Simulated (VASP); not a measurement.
# BeIn15P16H (a cell with a defect) in VASP: further runs, part 2 of 3

VASP 6.6.1.

### Step 3. Single point, HSE06

POSCAR

```
BeIn15P16H
1.0
   -5.9600683700      5.9600683700     -5.9600683700
    5.9600683700      5.9600683700      5.9600683700
    5.9600683700     -5.9600683700     -5.9600683700
In Be P H
15 1 16 1
Direct
    0.0093522260      0.0106448870      0.0038183690
    0.0093632290      0.2534418500      0.7610626700
   -0.0011350210      0.4998929540      0.5109333050
   -0.0011069740      0.7605278720      0.2502956620
    0.2475453560     -0.0043380550      0.7460586140
    0.2558186670      0.2571212710      0.4967747450
    0.2558225980      0.7463766750      0.0075124110
    0.4986242320     -0.0108250300      0.4930919340
    0.4971130940      0.2519896330      0.2503001660
    0.4971266740      0.4999004870      0.0024085380
    0.4986204270      0.7426910690      0.7395673540
    0.7517960280      0.0041109600      0.2503031830
    0.7382120270      0.2392546860     -0.0103387360
    0.7517881790      0.4999060310      0.7545307630
    0.7450182200      0.7477910980      0.4981962940
    0.3162149290      0.4999147980      0.2503145570
   -0.0017991400     -0.0041591790      0.7462333260
    0.0053844540      0.2513217310      0.5052054010
   -0.0340776780      0.4998839310      0.2502965490
    0.0053915660      0.7548012280      0.0017178080
    0.2539721010      0.0033796260      0.4988768770
    0.2552261680      0.2757357690      0.2502969750
    0.2552466020      0.4999166510      0.0261536820
    0.2539656700      0.7484714380      0.7537663220
    0.5022673540      0.0039483540      0.2502978190
    0.4942698610      0.2461412980     -0.0034546960
    0.5022617170      0.4998997360      0.7543577180
    0.4794049790      0.7240802400      0.4744775060
    0.7504981940     -0.0035676590     -0.0045868960
    0.7505026160      0.2450114780      0.7468420880
    0.7480361210      0.4998961400      0.5040409660
    0.7480593880      0.7536303200      0.2503027780
    0.0770873360      0.4998303080      0.2503018060
```

INCAR.step1

```
  PREC = Accurate
  ENCUT = 520
  EDIFF = 1E-5
  ISMEAR = -1
  SIGMA = 0.01
  LREAL = Auto
  LASPH = T
  NELM = 100
  ALGO = Normal
  ISIF = 2
  LWAVE = T
  LCHARG = F
  GGA = PE
  NBANDS = 161
  LUSENCCL = F
```

INCAR.step2

```
  PREC = Accurate
  ENCUT = 520
  EDIFF = 1E-6
  ISMEAR = -1
  SIGMA = 0.01
  LREAL = Auto
  LASPH = T
  NELM = 100
  ALGO = Normal
  ISIF = 2
  LWAVE = F
  LCHARG = F
  GGA = PE
  LHFCALC = T
  HFSCREEN = 0.2079
  PRECFOCK = Fast
  ISTART = 1
  NBANDS = 161
  LUSENCCL = F
```

KPOINTS

```
Automatic mesh
0
Gamma
  1 1 1
```

Potentials or basis: VASP PAW PBE potentials, release 64 (In_d, Be, P, H).

The run is started by

```
$ cat potpaw_PBE.64/In_d/POTCAR potpaw_PBE.64/Be/POTCAR potpaw_PBE.64/P/POTCAR potpaw_PBE.64/H/POTCAR > POTCAR
$ cp INCAR.step1 INCAR
$ mpirun -np 1 vasp_gam > vasp.out
$ cp INCAR.step2 INCAR
$ mpirun -np 1 vasp_gam > vasp.out
```

OUTCAR:

```text
PREC = Accurate
   ENCUT = 520
   EDIFF = 1E-6
   ISMEAR = -1
   LREAL = Auto
   LASPH = T
   NELM = 100
   ISIF = 2
   GGA = PE
   LHFCALC = T
   HFSCREEN = 0.2079
   PRECFOCK = Fast
   ISTART = 1

 ion  position               nearest neighbor table
   1  0.009  0.011  0.004-  17 2.57  29 2.60  22 2.61  20 2.62
   2  0.009  0.253  0.761-  17 2.57  30 2.60  23 2.61  18 2.62
[... 428 lines left out ...]
  -------------------------------------------------------------------------------------
  Total      -10.3496185    -10.3487532    -10.3461646     -6.6053848     -6.4742672      6.6126966
  in kB      -19.5803842    -19.5787471    -19.5738497    -12.4966897    -12.2486291     12.5105230
  external PRESSURE =     -19.5776603 kB  Pullay stress =       0.0000000 kB

 VOLUME and BASIS-vectors are now :
 -----------------------------------------------------------------------------
  energy-cutoff  :      520.00
  volume of cell :      846.86
      direct lattice vectors                 reciprocal lattice vectors
    -5.960068370  5.960068370 -5.960068370     0.000000000  0.083891655 -0.083891655
     5.960068370  5.960068370  5.960068370     0.083891655  0.083891655  0.000000000
     5.960068370 -5.960068370 -5.960068370     0.083891655  0.000000000 -0.083891655

 POSITION                                       TOTAL-FORCE (eV/Angst)
 -----------------------------------------------------------------------------------
      0.03046      0.09643     -0.01505        -0.005304      0.012236     -0.002762
      5.99071     -2.96965     -3.08126        -0.012068      0.004188     -0.011010
      0.07129      5.88750     -6.01910        -0.010183      0.012179      0.057935
      0.07111      8.99449     -2.91245        -0.005260     -0.048355     -0.007238
      8.90539      2.96304      0.01227         0.008503      0.004437      0.002167
      2.96858      0.09635     -2.95305        -0.002490      0.013969     -0.009998
[... 25 lines left out ...]
      1.52502      7.45835     -1.45862         0.010677     -0.009000      0.010253
      4.01139      1.94665      1.02776        -6.221030      6.215476     -6.221806
 -----------------------------------------------------------------------------------
    total drift:                               -0.101539      0.106555     -0.083714

  FREE ENERGIE OF THE ION-ELECTRON SYSTEM (eV)
  ---------------------------------------------------
  free  energy   TOTEN  =      -160.8561993071 eV

  energy  without entropy=     -160.8561993071  energy(sigma->0) =     -160.85619931
```

Run time: 5.3 min. Hardware: 1 × NVIDIA H100 80GB with 1 thread of AMD EPYC 7R13 (Zen 3), shared host; peak memory 1.7 GiB.

What came out:

```yaml
Free_energy: -160.8562 eV
Pressure: -2.0 GPa
Largest_force: 10.772 eV/Å
Band_gap_on_the_k_mesh: 1.39 eV
```

Forces on the atoms (eV/Å):
```
In  -0.005  0.012 -0.003
In  -0.012  0.004 -0.011
In  -0.010  0.012  0.058
In  -0.005 -0.048 -0.007
In   0.009  0.004  0.002
In  -0.002  0.014 -0.010
In  -0.003  0.014 -0.009
In  -0.013  0.007  0.000
In  -0.010  0.005 -0.013
In  -0.008  0.010 -0.008
In  -0.014 -0.006 -0.011
In  -0.005 -0.010  0.003
In   0.052  0.005 -0.009
In   0.001  0.002  0.012
In  -0.002  0.008 -0.017
Be  -0.019  0.018 -0.020
P    0.002 -0.002  0.002
P    0.003 -0.005  0.004
P    6.133 -6.128  6.134
P    0.004 -0.004  0.004
P    0.005 -0.004  0.004
P    0.040  0.005  0.039
P    0.040 -0.041 -0.005
P    0.005 -0.004  0.004
P    0.002 -0.002  0.001
P    0.009 -0.011  0.009
P    0.004 -0.002  0.000
P   -0.005 -0.040  0.040
P    0.003 -0.006  0.004
P    0.004 -0.004  0.005
P    0.011 -0.011  0.008
P    0.011 -0.009  0.010
H   -6.221  6.215 -6.222
```

Stress tensor (GPa, compression positive):
```
-1.96 -1.25  1.25
-1.25 -1.96 -1.22
 1.25 -1.22 -1.96
```

Caveat: the k points lie up to 0.75 Å⁻¹ apart; the PAW data sets were made with another functional, which shifts forces and pressure a little; spin-orbit coupling is left out, which moves the levels of the heavy elements.

### Step 4. Single point, HSE06

POSCAR, as its differences from that of step 3:

```diff
@@ -26,3 +26,3 @@
     0.0053844540      0.2513217310      0.5052054010
-   -0.0340776780      0.4998839310      0.2502965490
+   -0.0345918720      0.4998841650      0.2502965280
     0.0053915660      0.7548012280      0.0017178080
@@ -40,2 +40,2 @@
     0.7480593880      0.7536303200      0.2503027780
-    0.0770873360      0.4998303080      0.2503018060
+    0.0933499680      0.4998233740      0.2503023490
```

INCAR.step1

```
PREC = Accurate
ENCUT = 520
EDIFF = 1E-5
ISMEAR = -1
SIGMA = 0.01
LREAL = Auto
LASPH = T
NELM = 80
ALGO = Normal
ISIF = 2
LWAVE = T
LCHARG = F
NBANDS = 161
GGA = PE
LUSENCCL = F
```

INCAR.step2

```
PREC = Accurate
ENCUT = 520
EDIFF = 1E-7
ISMEAR = -1
SIGMA = 0.01
LREAL = Auto
LASPH = T
NELM = 80
ALGO = Normal
ISIF = 2
LWAVE = F
LCHARG = F
GGA = PE
LHFCALC = T
HFSCREEN = 0.2079
PRECFOCK = Fast
NBANDS = 161
ISTART = 1
LUSENCCL = F
```

KPOINTS is that of step 3.

Potentials or basis: VASP PAW PBE potentials, release 64 (In_d, Be, P, H).

The run is started by

```
$ cat potpaw_PBE.64/In_d/POTCAR potpaw_PBE.64/Be/POTCAR potpaw_PBE.64/P/POTCAR potpaw_PBE.64/H/POTCAR > POTCAR
$ cp INCAR.step1 INCAR
$ mpirun -np 1 vasp_gam > vasp.out
$ cp INCAR.step2 INCAR
$ mpirun -np 1 vasp_gam > vasp.out
```

OUTCAR:

```text
PREC = Accurate
   ENCUT = 520
   EDIFF = 1E-7
   ISMEAR = -1
   LREAL = Auto
   LASPH = T
   NELM = 80
   ISIF = 2
   GGA = PE
   LHFCALC = T
   HFSCREEN = 0.2079
   PRECFOCK = Fast
   ISTART = 1

 ion  position               nearest neighbor table
   1  0.009  0.011  0.004-  17 2.57  29 2.60  22 2.61  20 2.62
   2  0.009  0.253  0.761-  17 2.57  30 2.60  23 2.61  18 2.62
   3  0.999  0.500  0.511-  31 2.57  18 2.57  24 2.57  19 2.60
   4  0.999  0.761  0.250-  32 2.57  20 2.57  21 2.57  19 2.60
   5  0.248  0.996  0.746-  26 2.57  17 2.58  21 2.60  24 2.60
   6  0.256  0.257  0.497-  27 2.57  18 2.60  22 2.61  21 2.62
   7  0.256  0.746  0.008-  25 2.57  20 2.60  23 2.61  24 2.62
   8  0.499  0.989  0.493-  25 2.57  21 2.60  28 2.61  30 2.62
   9  0.497  0.252  0.250-  25 2.58  22 2.59  31 2.59  26 2.59
  10  0.497  0.500  0.002-  27 2.58  23 2.59  32 2.59  26 2.59
  11  0.499  0.743  0.740-  27 2.57  24 2.60  28 2.61  29 2.62
  12  0.752  0.004  0.250-  32 2.57  25 2.58  29 2.60  18 2.60
  13  0.738  0.239  0.990-  26 2.57  29 2.57  30 2.57  19 2.60
  14  0.752  0.500  0.755-  31 2.57  27 2.58  20 2.60  30 2.60
  15  0.745  0.748  0.498-  17 2.58  28 2.59  31 2.59  32 2.59
  16  0.316  0.500  0.250-  23 2.19  28 2.19  22 2.19
  17  0.998  0.996  0.746-   1 2.57   2 2.57   5 2.58  15 2.58
  18  0.005  0.251  0.505-   3 2.57   6 2.60  12 2.60   2 2.62
  19  0.965  0.500  0.250-  33 1.32   3 2.60  13 2.60   4 2.60
  20  0.005  0.755  0.002-   4 2.57   7 2.60  14 2.60   1 2.62
  21  0.254  0.003  0.499-   4 2.57   8 2.60   5 2.60   6 2.62
  22  0.255  0.276  0.250-  16 2.19   9 2.59   1 2.61   6 2.61
[... 8 lines left out ...]
  31  0.748  0.500  0.504-   3 2.57  14 2.57  15 2.59   9 2.59
  32  0.748  0.754  0.250-   4 2.57  12 2.57  10 2.59  15 2.59
  33  0.093  0.500  0.250-  19 1.32

  LATTYP: Found a body centered cubic cell.
 ALAT       =    11.9201367400

  Lattice vectors:

 A1 = (  -5.9600683700,   5.9600683700,  -5.9600683700)
 A2 = (   5.9600683700,   5.9600683700,   5.9600683700)
 A3 = (   5.9600683700,  -5.9600683700,  -5.9600683700)

[... 195 lines left out ...]
   NKREDZ  =     1    reduce k-point grid by
   AEXX    =    0.2500 exact exchange contribution
   HFSCREEN=    0.2079 screening length (either q_TF or 0.3 A-1)
   HFSCREENC=   0.2079 screening length for correlation (either q_TF or 0.3 A-1)
   ENCUTFOCK=  -1.0 apply spherical cutoff to Coloumb kernel
   IVDW    =     0    specifies the selected vdW correction
   LEPSILON=     F    determine dielectric tensor
   LRPA    =     F    only Hartree local field effects (RPA)
 non-spin polarized calculation
  energy-cutoff  :      520.00
  volume of cell :      846.86
 maximum number of plane-waves:     11416
 NGX is ok and might be reduce to    80
  NGX = 40; NGY = 40; NGZ = 40

 number of electron     278.0000001 magnetization

 Free energy of the ion-electron system (eV)
  ---------------------------------------------------
  ext. energy  EPLUGINS =         0.00000000
  ---------------------------------------------------
  free energy    TOTEN  =      -161.89659245 eV

  energy without entropy =     -161.89659245  energy(sigma->0) =     -161.89659245

 E-fermi :   4.2628     XC(G=0):  -7.4730

 val. band max:        3.9859581557   @ k =   0.0000   0.0000   0.0000
 cond. band min:       5.3718660259   @ k =   0.0000   0.0000   0.0000
 fundamental gap:      1.3859078703
 Fermi energy:         4.2627937575

 k-point     1 :       0.0000    0.0000    0.0000
  band No.  band energies     occupation
      1     -11.9579      2.00000
      2     -11.9364      2.00000
      3     -11.9363      2.00000
      4     -11.9059      2.00000
      5     -11.9041      2.00000
      6     -11.9040      2.00000
[... 143 lines left out ...]
    150       7.7430      0.00000
    151       7.7520      0.00000
 [bands above 151 left out]

------------------------ aborting loop because EDIFF is reached ----------------------------------------

  FORCE on cell =-STRESS in cart. coord.  units (eV):
  Direction    XX          YY          ZZ          XY          YZ          ZX
  --------------------------------------------------------------------------------------
  -------------------------------------------------------------------------------------
  Total      -13.1501844    -13.1432338    -13.1465703     -3.4519338     -3.3204673      3.4558108
  in kB      -24.8787588    -24.8656089    -24.8719213     -6.5306938     -6.2819731      6.5380287
  external PRESSURE =     -24.8720964 kB  Pullay stress =       0.0000000 kB

 VOLUME and BASIS-vectors are now :
 -----------------------------------------------------------------------------
  energy-cutoff  :      520.00
  volume of cell :      846.86
      direct lattice vectors                 reciprocal lattice vectors
    -5.960068370  5.960068370 -5.960068370     0.000000000  0.083891655 -0.083891655
     5.960068370  5.960068370  5.960068370     0.083891655  0.083891655  0.000000000
     5.960068370 -5.960068370 -5.960068370     0.083891655  0.000000000 -0.083891655

 POSITION                                       TOTAL-FORCE (eV/Angst)
 -----------------------------------------------------------------------------------
      0.03046      0.09643     -0.01505        -0.002799      0.014194     -0.003794
      5.99071     -2.96965     -3.08126        -0.009565      0.005231     -0.012949
      0.07129      5.88750     -6.01910        -0.004136      0.006134      0.022217
      0.07111      8.99449     -2.91245         0.000820     -0.012626     -0.001131
      8.90539      2.96304      0.01227         0.005204      0.003031      0.003573
      2.96858      0.09635     -2.95305        -0.003530      0.015916     -0.007485
[... 25 lines left out ...]
      1.52502      7.45835     -1.45862         0.006763     -0.005535      0.006344
      3.91443      2.04353      0.93079        -1.331660      1.330649     -1.332000
 -----------------------------------------------------------------------------------
    total drift:                               -0.102467      0.107627     -0.084861

  FREE ENERGIE OF THE ION-ELECTRON SYSTEM (eV)
  ---------------------------------------------------
  free  energy   TOTEN  =      -161.8965924514 eV

  energy  without entropy=     -161.8965924514  energy(sigma->0) =     -161.89659245
```

OSZICAR.step1:

```text
N       E                     dE             d eps       ncg     rms          rms(c)
DAV:   1     0.427435471858E+04    0.42744E+04   -0.12663E+05   322   0.224E+03
DAV:   2     0.856137666721E+03   -0.34182E+04   -0.33621E+04   322   0.664E+02
DAV:   3    -0.285064225611E+02   -0.88464E+03   -0.83941E+03   354   0.277E+02
DAV:   4    -0.137928725388E+03   -0.10942E+03   -0.10759E+03   388   0.960E+01
DAV:   5    -0.142927661875E+03   -0.49989E+01   -0.49395E+01   380   0.198E+01    0.269E+01
DAV:   6    -0.136234849873E+03    0.66928E+01   -0.15176E+01   420   0.188E+01    0.123E+01
DAV:   7    -0.135775472932E+03    0.45938E+00   -0.78751E+00   476   0.665E+00    0.475E+00
DAV:   8    -0.135786618569E+03   -0.11146E-01   -0.11782E+00   412   0.500E+00    0.303E+00
DAV:   9    -0.135793582969E+03   -0.69644E-02   -0.72213E-02   420   0.117E+00    0.181E+00
DAV:  10    -0.135792680484E+03    0.90248E-03   -0.34269E-02   420   0.806E-01    0.727E-01
DAV:  11    -0.135794492553E+03   -0.18121E-02   -0.81667E-03   396   0.435E-01    0.251E-01
DAV:  12    -0.135794761241E+03   -0.26869E-03   -0.10187E-03   460   0.125E-01    0.209E-01
DAV:  13    -0.135794830431E+03   -0.69190E-04   -0.17374E-04   396   0.533E-02    0.622E-02
DAV:  14    -0.135794836087E+03   -0.56553E-05   -0.53277E-05   316   0.315E-02
   1 F= -.13579484E+03 E0= -.13579484E+03  d E =-.133803E-10
```

Run time: 8.8 min. Hardware: 1 × NVIDIA H100 80GB with 1 thread of AMD EPYC 7R13 (Zen 3), shared host; peak memory 1.7 GiB.

Results:

- Free energy: -161.8966 eV
- Pressure: -2.5 GPa
- Largest force: 2.306 eV/Å
- Band gap on the k mesh: 1.39 eV

Forces in eV/Å, atoms in the order of the input:
```
In  -0.003  0.014 -0.004
In  -0.010  0.005 -0.013
In  -0.004  0.006  0.022
In   0.001 -0.013 -0.001
In   0.005  0.003  0.004
In  -0.004  0.016 -0.007
In  -0.004  0.011 -0.011
In  -0.015  0.004 -0.001
In  -0.007 -0.001 -0.010
In  -0.005  0.007 -0.002
In  -0.016 -0.005 -0.008
In  -0.004 -0.007  0.004
In   0.016 -0.001 -0.003
In   0.002  0.001  0.009
In   0.004  0.005 -0.014
Be  -0.010  0.009 -0.011
P    0.001 -0.002  0.002
P    0.004 -0.003  0.003
P    1.304 -1.303  1.304
P    0.004 -0.003  0.003
P    0.003 -0.003  0.004
P    0.019  0.003  0.018
P    0.019 -0.019 -0.002
P    0.004 -0.004  0.003
P    0.002 -0.002  0.001
P    0.005 -0.007  0.006
P    0.004 -0.003  0.000
P   -0.003 -0.019  0.019
P    0.002 -0.004  0.004
P    0.004 -0.004  0.003
P    0.007 -0.007  0.005
P    0.007 -0.006  0.006
H   -1.332  1.331 -1.332
```

Caveat: the k points lie up to 0.75 Å⁻¹ apart; the PAW data sets were made with another functional, which shifts forces and pressure a little; spin-orbit coupling is left out, which moves the levels of the heavy elements.

(Part 2 of 3 ends here.)
